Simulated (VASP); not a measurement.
# Ti3Ag (Pm-3m) in VASP: further runs

Ti3Ag is run at these levels: PBEsol; tasks: single point.

Program: VASP 6.6.1. These are calculated values, not measurements. Logs are shortened: lines on timing, memory, paths and dates and some standing lists are left out, and cuts for length are marked.

### 1 The cell of the first run

It takes space group Pm-3m (No. 221, cubic). Conventional cell: a = 4.099 Å, b = 4.099 Å, c = 4.099 Å, α = 90.00°, β = 90.00°, γ = 90.00°. Within 3.8 Å of Ag (site symmetry m-3m) lie 12 Ti at 2.90 Å. Within 3.8 Å of Ti (site symmetry 4/mmm) lie 4 Ag at 2.90 Å and 8 Ti at 2.90 Å.

### 2 Single point, PBEsol

Input file INCAR:

```
SYSTEM = Ti3Ag
ALGO     = Normal         ! electronic algorithm
EDIFF    = 1E-7           ! SCF threshold, eV
ENCUT    = 520            ! plane-wave cutoff, eV
GGA      = PS             ! functional
ISIF     = 2              ! what is computed and relaxed
ISMEAR   = -1             ! smearing method
LASPH    = .True.         ! aspherical terms in the spheres
LCHARG   = .True.         ! write CHGCAR
LELF     = .True.         ! ELF
LREAL    = .False.        ! projectors in reciprocal space
LVHAR    = .True.       
LWAVE    = .False.        ! write WAVECAR
NBANDS   = 32             ! bands
NELM     = 80             ! most SCF steps
PREC     = Accurate       ! precision mode
SIGMA    = 0.05           ! smearing width, eV
```

Input file KPOINTS:

```
k-points
0
Gamma
  7 7 7
  0 0 0
```

Input file POSCAR:

```
Ti3Ag
1.0
    4.0988070000      0.0000000000      0.0000000000
    0.0000000000      4.0988070000      0.0000000000
    0.0000000000      0.0000000000      4.0988070000
Ag Ti
1 3
Direct
    0.0000000000      0.0000000000      0.0000000000
    0.0000000000      0.5000000000      0.5000000000
    0.5000000000      0.0000000000      0.5000000000
    0.5000000000      0.5000000000      0.0000000000
```

Potentials or basis: VASP PAW PBE potentials, release 64 (Ag, Ti_sv).

Started as:

```console
$ cat potpaw_PBE.64/Ag/POTCAR potpaw_PBE.64/Ti_sv/POTCAR > POTCAR
$ mpirun -np 1 vasp_std > vasp.out
```

OUTCAR:

```text
SYSTEM = Ti3Ag
   EDIFF = 1E-7
   ENCUT = 520
   GGA = PS
   ISIF = 2
   ISMEAR = -1
   LASPH = .True.
   LREAL = .False.
   NELM = 80
   PREC = Accurate

 ion  position               nearest neighbor table
   1  0.000  0.000  0.000-   2 2.90   3 2.90   4 2.90   2 2.90   3 2.90   2 2.90   4 2.90   2 2.90
                             3 2.90   4 2.90   3 2.90   4 2.90
   2  0.000  0.500  0.500-   1 2.90   3 2.90   4 2.90   1 2.90   4 2.90   1 2.90   3 2.90   1 2.90
                             3 2.90   4 2.90   4 2.90   3 2.90
   3  0.500  0.000  0.500-   1 2.90   2 2.90   4 2.90   1 2.90   4 2.90   2 2.90   4 2.90   4 2.90
                             1 2.90   2 2.90   1 2.90   2 2.90
   4  0.500  0.500  0.000-   1 2.90   2 2.90   3 2.90   2 2.90   3 2.90   1 2.90   3 2.90   3 2.90
                             1 2.90   2 2.90   2 2.90   1 2.90

  LATTYP: Found a simple cubic cell.
 ALAT       =     4.0988070000

  Lattice vectors:

 A1 = (   4.0988070000,   0.0000000000,   0.0000000000)
 A2 = (   0.0000000000,   4.0988070000,   0.0000000000)
 A3 = (   0.0000000000,   0.0000000000,   4.0988070000)

Analysis of symmetry for initial positions (statically):
=====================================================================
 Subroutine PRICEL returns:
 Original cell was already a primitive cell.

 Routine SETGRP: Setting up the symmetry group for a
 simple cubic supercell.

 Subroutine GETGRP returns: Found 48 space group operations
 (whereof 48 operations were pure point group operations)
 out of a pool of 48 trial point group operations.

The static configuration has the point symmetry O_h .

Analysis of symmetry for dynamics (positions and initial velocities):
=====================================================================
 Subroutine PRICEL returns:
 Original cell was already a primitive cell.

 Routine SETGRP: Setting up the symmetry group for a
 simple cubic supercell.

 Subroutine GETGRP returns: Found 48 space group operations
 (whereof 48 operations were pure point group operations)
 out of a pool of 48 trial point group operations.

The dynamic configuration has the point symmetry O_h .

 Subroutine INISYM returns: Found 48 space group operations
 (whereof 48 operations are pure point group operations),
 and found     1 'primitive' translations

----------------------------------------------------------------------------------------

                                     Primitive cell

  volume of cell :      68.8609

  direct lattice vectors                    reciprocal lattice vectors
     4.098807000  0.000000000  0.000000000     0.243973429  0.000000000  0.000000000
     0.000000000  4.098807000  0.000000000     0.000000000  0.243973429  0.000000000
     0.000000000  0.000000000  4.098807000     0.000000000  0.000000000  0.243973429

  length of vectors
     4.098807000  4.098807000  4.098807000     0.243973429  0.243973429  0.243973429

  position of ions in fractional coordinates (direct lattice)
     0.000000000  0.000000000  0.000000000
     0.000000000  0.500000000  0.500000000
     0.500000000  0.000000000  0.500000000
     0.500000000  0.500000000  0.000000000

  ion indices of the primitive-cell ions
   primitive index   ion index
                 1           1
                 2           2
                 3           3
                 4           4

----------------------------------------------------------------------------------------

 KPOINTS: k-points

Automatic generation of k-mesh.
 Grid dimensions read from file:
 generate k-points for:    7    7    7

 Generating k-lattice:

  Cartesian coordinates                     Fractional coordinates (reciprocal lattice)
     0.034853347  0.000000000  0.000000000     0.142857143  0.000000000  0.000000000
     0.000000000  0.034853347  0.000000000     0.000000000  0.142857143  0.000000000
     0.000000000  0.000000000  0.034853347     0.000000000  0.000000000  0.142857143

  Length of vectors
     0.034853347  0.034853347  0.034853347

  Shift w.r.t. Gamma in fractional coordinates (k-lattice)
     0.000000000  0.000000000  0.000000000

 Subroutine IBZKPT returns following result:
 ===========================================

 Found     20 irreducible k-points:

 Following reciprocal coordinates:
            Coordinates               Weight
  0.000000  0.000000  0.000000      1.000000
  0.142857  0.000000  0.000000      6.000000
  0.285714  0.000000  0.000000      6.000000
  0.428571  0.000000  0.000000      6.000000
  0.142857  0.142857  0.000000     12.000000
  0.285714  0.142857  0.000000     24.000000
[... 12 lines left out ...]
  0.428571  0.428571  0.285714     24.000000
  0.428571  0.428571  0.428571      8.000000
   k-points           NKPTS =     20   k-points in BZ     NKDIM =     20   number of bands    NBANDS=     32
   number of dos      NEDOS =    301   number of ions     NIONS =      4
   total plane-waves  NPLWV =  27000
   dimension x,y,z NGX =    30 NGY =   30 NGZ =   30
   dimension x,y,z NGXF=    60 NGYF=   60 NGZF=   60
   ions per type =               1   3
   NGX,Y,Z   is equivalent  to a cutoff of  12.17, 12.17, 12.17 a.u.
   NGXF,Y,Z  is equivalent  to a cutoff of  24.34, 24.34, 24.34 a.u.
 SYSTEM =  Ti3Ag
   PREC   = accura    normal or accurate (medium, high low for compatibility)
   ISTART =      0    job   : 0-new  1-cont  2-samecut
   ICHARG =      2    charge: 1-file 2-atom 10-const
   ISPIN  =      1    spin polarized calculation?
   LNONCOLLINEAR =      F non collinear calculations
   LSORBIT =      F    spin-orbit coupling
   LASPH  =      T    aspherical Exc in radial PAW
   ENCUT  =  520.0 eV  38.22 Ry    6.18 a.u.   7.62  7.62  7.62*2*pi/ulx,y,z
   NELM   =     80;   NELMIN=  2; NELMDL= -5     # of ELM steps
   EDIFF  = 0.1E-06   stopping-criterion for ELM
   LREAL  =      F    real-space projection
   EDIFFG = 0.1E-05   stopping-criterion for IOM
   NSW    =      0    number of steps for IOM
   IBRION =     -1    ionic relax: 0-MD 1-quasi-New 2-CG
   NFREE  =      0    steps in history (QN), initial steepest desc. (CG)
   ISIF   =      2    stress and relaxation
   ISYM   =      2    0-nonsym 1-usesym 2-fastsym
   POTIM  = 0.5000    time-step for ionic-motion
   TEBEG  =    0.0;   TEEND  =   0.0 temperature during run
   PSTRESS=    0.0 pullay stress
   NELECT =      47.0000    total number of electrons
   NUPDOWN=      -1.0000    fix difference up-down
   EMIN   =  10.00;   EMAX   =-10.00  energy-range for DOS
   EFERMI =   0.00;   METHOD = LEGACY
   ISMEAR =    -1;   SIGMA  =   0.05  broadening in eV -4-tet -1-fermi 0-gaus
   EFERMI_NEDOS =   21; number of points for ismear=-14 and -15
   IALGO  =     38    algorithm
   IMIX   =      4    mixing-type and parameters
     AMIX     =   0.40;   BMIX     =  1.00
     AMIX_MAG =   1.60;   BMIX_MAG =  1.00
  volume/ion in A,a.u.               =      17.22       116.17
  Fermi-wavevector in a.u.,A,eV,Ry     =   1.441396  2.723843 28.267769  2.077622
  Thomas-Fermi vector in A             =   2.560033
   LORBIT       =      0    0 simple, 1 ext, 2 COOP (PROOUT), +10 PAW based schemes
   GGA     = PS    functional components
   LHFCALC =     F    Hartree Fock is set to
   AEXX    =    0.0000 exact exchange contribution
   IVDW    =     0    specifies the selected vdW correction
   LEPSILON=     F    determine dielectric tensor
   LRPA    =     F    only Hartree local field effects (RPA)
 non-spin polarized calculation
  energy-cutoff  :      520.00
  volume of cell :       68.86
 maximum number of plane-waves:      1870
   NGX = 15   NGY = 15   NGZ = 15

 number of electron      47.0000035 magnetization

 Free energy of the ion-electron system (eV)
  ---------------------------------------------------
  ext. energy  EPLUGINS =         0.00000000
  ---------------------------------------------------
  free energy    TOTEN  =       -28.03027638 eV

  energy without entropy =      -27.96490812  energy(sigma->0) =      -27.99759225

 E-fermi :   8.2254     XC(G=0): -11.8587

 val. band max:        8.2229888965   @ k =   0.4286   0.4286   0.4286
 cond. band min:       8.2326774301   @ k =   0.4286   0.2857   0.0000
 fundamental gap:      0.0096885336
 Fermi energy:         8.2254253181

 k-point     1 :       0.0000    0.0000    0.0000
  band No.  band energies     occupation
      1     -48.3001      2.00000
      2     -48.1728      2.00000
      3     -48.1728      2.00000
      4     -24.8095      2.00000
      5     -24.8095      2.00000
      6     -24.8095      2.00000
[... 24 lines left out ...]
     31      11.2142      0.00000
     32      11.2142      0.00000

 k-point     2 :       0.1429    0.0000    0.0000
  band No.  band energies     occupation
      1     -48.2945      2.00000
      2     -48.1783      2.00000
      3     -48.1727      2.00000
      4     -24.7967      2.00000
      5     -24.7967      2.00000
      6     -24.7907      2.00000
[... 24 lines left out ...]
     31      11.0379      0.00000
     32      11.1901      0.00000

 k-point     3 :       0.2857    0.0000    0.0000
  band No.  band energies     occupation
      1     -48.2794      2.00000
      2     -48.1934      2.00000
      3     -48.1725      2.00000
      4     -24.7633      2.00000
      5     -24.7633      2.00000
      6     -24.7386      2.00000
[... 24 lines left out ...]
     31      10.6568      0.00000
     32      10.9497      0.00000

 k-point     4 :       0.4286    0.0000    0.0000
  band No.  band energies     occupation
      1     -48.2613      2.00000
      2     -48.2113      2.00000
      3     -48.1724      2.00000
      4     -24.7280      2.00000
      5     -24.7280      2.00000
      6     -24.6732      2.00000
[... 514 lines left out ...]
     31      10.6631      0.00000
     32      10.7763      0.00000

 k-point    19 :       0.4286    0.4286    0.2857
  band No.  band energies     occupation
      1     -48.2239      2.00000
      2     -48.2124      2.00000
      3     -48.2071      2.00000
      4     -24.8467      2.00000
      5     -24.8021      2.00000
      6     -24.7631      2.00000
[... 24 lines left out ...]
     31      10.7233      0.00000
     32      10.9026      0.00000

 k-point    20 :       0.4286    0.4286    0.4286
  band No.  band energies     occupation
      1     -48.2186      2.00000
      2     -48.2122      2.00000
      3     -48.2122      2.00000
      4     -24.8884      2.00000
      5     -24.8028      2.00000
      6     -24.8008      2.00000
[... 24 lines left out ...]
     31      10.7941      0.00000
     32      10.8276      0.00000

------------------------ aborting loop because EDIFF is reached ----------------------------------------

  FORCE on cell =-STRESS in cart. coord.  units (eV):
  Direction    XX          YY          ZZ          XY          YZ          ZX
  --------------------------------------------------------------------------------------
  -------------------------------------------------------------------------------------
  Total       -2.2973846     -2.2973846     -2.2973846      0.0000000     -0.0000000      0.0000000
  in kB      -53.4529737    -53.4529737    -53.4529737      0.0000000     -0.0000000      0.0000000
  external PRESSURE =     -53.4529737 kB  Pullay stress =       0.0000000 kB

 VOLUME and BASIS-vectors are now :
 -----------------------------------------------------------------------------
  energy-cutoff  :      520.00
  volume of cell :       68.86
      direct lattice vectors                 reciprocal lattice vectors
     4.098807000  0.000000000  0.000000000     0.243973429  0.000000000  0.000000000
     0.000000000  4.098807000  0.000000000     0.000000000  0.243973429  0.000000000
     0.000000000  0.000000000  4.098807000     0.000000000  0.000000000  0.243973429

 POSITION                                       TOTAL-FORCE (eV/Angst)
 -----------------------------------------------------------------------------------
      0.00000      0.00000      0.00000         0.000000      0.000000      0.000000
      0.00000      2.04940      2.04940         0.000000      0.000000      0.000000
      2.04940      0.00000      2.04940         0.000000      0.000000      0.000000
      2.04940      2.04940      0.00000         0.000000      0.000000      0.000000
 -----------------------------------------------------------------------------------
    total drift:                                0.000000      0.000000     -0.000000

  FREE ENERGIE OF THE ION-ELECTRON SYSTEM (eV)
  ---------------------------------------------------
  free  energy   TOTEN  =       -28.0302763804 eV

  energy  without entropy=      -27.9649081214  energy(sigma->0) =      -27.99759225
```

Run time: 42 s. Hardware: 1 thread of Intel Xeon Platinum 8259CL at 2.50GHz (Skylake/Cascade Lake), shared host; peak memory 0.19 GiB.

What came out:

- Free energy: -28.0303 eV
- Pressure: -5.3 GPa

Caveat: the PAW data sets were made with another functional, which shifts forces and pressure a little.

### 3 Single point, PBEsol

Input file INCAR:

```
PREC     = Accurate       # precision mode
ENCUT    = 520            # plane-wave cutoff, eV
EDIFF    = 1E-7           # SCF threshold, eV
ISMEAR   = -1             # smearing method
SIGMA    = 0.05           # smearing width, eV
LREAL    = F              # projectors in reciprocal space
LASPH    = T              # aspherical terms in the spheres
NELM     = 60             # most SCF steps
ALGO     = Fast           # electronic algorithm
ISIF     = 2              # what is computed and relaxed
LWAVE    = F              # write WAVECAR
LCHARG   = T              # write CHGCAR
GGA      = PS             # functional
LELF     = T              # ELF
LVHAR    = T            
NBANDS   = 32             # bands
```

Input file KPOINTS:

```
Automatic mesh
0
Gamma
  7 7 7
```

POSCAR is that of step 2.

Potentials or basis: VASP PAW PBE potentials, release 64 (Ag, Ti_sv).

Started as:

```console
$ cat potpaw_PBE.64/Ag/POTCAR potpaw_PBE.64/Ti_sv/POTCAR > POTCAR
$ mpirun -np 1 vasp_std > vasp.out
```

Wall time 2.1 min (1 thread of Intel Xeon Platinum 8259CL at 2.50GHz (Skylake/Cascade Lake), shared host); peak memory 0.18 GiB.

It converged, with:

```yaml
Free_energy: -28.0303 eV
Pressure: -5.3 GPa
```

Levels at points of the mesh, in eV from the Fermi level:
```
           k point  band 21  band 22  band 23  band 24  band 25  band 26
(0.00, 0.00, 0.00)    -0.51    -0.51    -0.07    -0.07     2.27     2.27
```

Caveat: the PAW data sets were made with another functional, which shifts forces and pressure a little.

### 4 Single point, PBEsol (volume scaled by 1.02)

Input file INCAR:

```
SYSTEM = Ti3Ag
PREC = Accurate
ENCUT = 520
EDIFF = 1E-6
ISMEAR = -1
SIGMA = 0.05
LREAL = .FALSE.
LASPH = .TRUE.
NELM = 60
ALGO = Normal
ISIF = 2
LWAVE = .FALSE.
LCHARG = .TRUE.
GGA = PS
LELF = .TRUE.
LVHAR = .TRUE.
NBANDS = 32
```

Input file KPOINTS:

```
Automatic mesh
0
G
  7 7 7
  0 0 0
```

Input file POSCAR:

```
Ti3Ag
1.0
    4.1259522083      0.0000000000      0.0000000000
    0.0000000000      4.1259522083      0.0000000000
    0.0000000000      0.0000000000      4.1259522083
Ag Ti
1 3
Direct
    0.0000000000      0.0000000000      0.0000000000
    0.0000000000      0.5000000000      0.5000000000
    0.5000000000      0.0000000000      0.5000000000
    0.5000000000      0.5000000000      0.0000000000
```

Potentials or basis: VASP PAW PBE potentials, release 64 (Ag, Ti_sv).

Started as:

```console
$ cat potpaw_PBE.64/Ag/POTCAR potpaw_PBE.64/Ti_sv/POTCAR > POTCAR
$ mpirun -np 1 vasp_std > vasp.out
```

OUTCAR:

```text
SYSTEM = Ti3Ag
   PREC = Accurate
   ENCUT = 520
   EDIFF = 1E-6
   ISMEAR = -1
   LREAL = .FALSE.
   LASPH = .TRUE.
   NELM = 60
   ISIF = 2
   GGA = PS

 ion  position               nearest neighbor table
   1  0.000  0.000  0.000-   2 2.92   3 2.92   4 2.92   2 2.92   3 2.92   2 2.92   4 2.92   2 2.92
                             3 2.92   4 2.92   3 2.92   4 2.92
   2  0.000  0.500  0.500-   1 2.92   3 2.92   4 2.92   1 2.92   4 2.92   1 2.92   3 2.92   1 2.92
                             3 2.92   4 2.92   4 2.92   3 2.92
[... 897 lines left out ...]
  Direction    XX          YY          ZZ          XY          YZ          ZX
  --------------------------------------------------------------------------------------
  -------------------------------------------------------------------------------------
  Total       -3.1887888     -3.1887888     -3.1887888      0.0000000      0.0000000     -0.0000000
  in kB      -72.7384028    -72.7384028    -72.7384028      0.0000000      0.0000000     -0.0000000
  external PRESSURE =     -72.7384028 kB  Pullay stress =       0.0000000 kB

 VOLUME and BASIS-vectors are now :
 -----------------------------------------------------------------------------
  energy-cutoff  :      520.00
  volume of cell :       70.24
      direct lattice vectors                 reciprocal lattice vectors
     4.125952208  0.000000000  0.000000000     0.242368295  0.000000000  0.000000000
     0.000000000  4.125952208  0.000000000     0.000000000  0.242368295  0.000000000
     0.000000000  0.000000000  4.125952208     0.000000000  0.000000000  0.242368295

 POSITION                                       TOTAL-FORCE (eV/Angst)
 -----------------------------------------------------------------------------------
      0.00000      0.00000      0.00000         0.000000      0.000000      0.000000
      0.00000      2.06298      2.06298         0.000000      0.000000      0.000000
      2.06298      0.00000      2.06298         0.000000      0.000000      0.000000
      2.06298      2.06298      0.00000         0.000000      0.000000      0.000000
 -----------------------------------------------------------------------------------
    total drift:                                0.000000     -0.000000     -0.000000

  FREE ENERGIE OF THE ION-ELECTRON SYSTEM (eV)
  ---------------------------------------------------
  free  energy   TOTEN  =       -27.9764220394 eV

  energy  without entropy=      -27.9095419796  energy(sigma->0) =      -27.94298201
```

stdout:

```text
POSCAR found type information on POSCAR AgTi
 POSCAR found :  2 types and       4 ions
 scaLAPACK will be used
 -----------------------------------------------------------------------------
|                                                                             |
|                                                                             |
|     You enforced a specific xc type in the INCAR file but a different       |
|     I HOPE YOU KNOW WHAT YOU ARE DOING!                                     |
|                                                                             |
 -----------------------------------------------------------------------------

 LDA part: xc-table for (Slater+PW92), standard interpolation
 POSCAR, INCAR and KPOINTS ok, starting setup
 FFT: planning ... GRIDC
 FFT: planning ... GRID_SOFT
 FFT: planning ... GRID
 WAVECAR not read
 entering main loop
```

It took 32 s on 1 thread of Intel Xeon Platinum 8259CL at 2.50GHz (Skylake/Cascade Lake), shared host; peak memory 0.19 GiB.

Results:

* Free energy: -27.9764 eV
* Pressure: -7.3 GPa

Levels at points of the mesh, in eV from the Fermi level:
| k point | band 20 | band 21 | band 22 | band 23 | band 24 | band 25 | band 26 | band 27 |
| --- | --- | --- | --- | --- | --- | --- | --- | --- |
| (0.00, 0.00, 0.00) | -0.50 | -0.50 | -0.50 | -0.08 | -0.08 | 2.21 | 2.21 | 2.21 |

Caveat: the PAW data sets were made with another functional, which shifts forces and pressure a little.
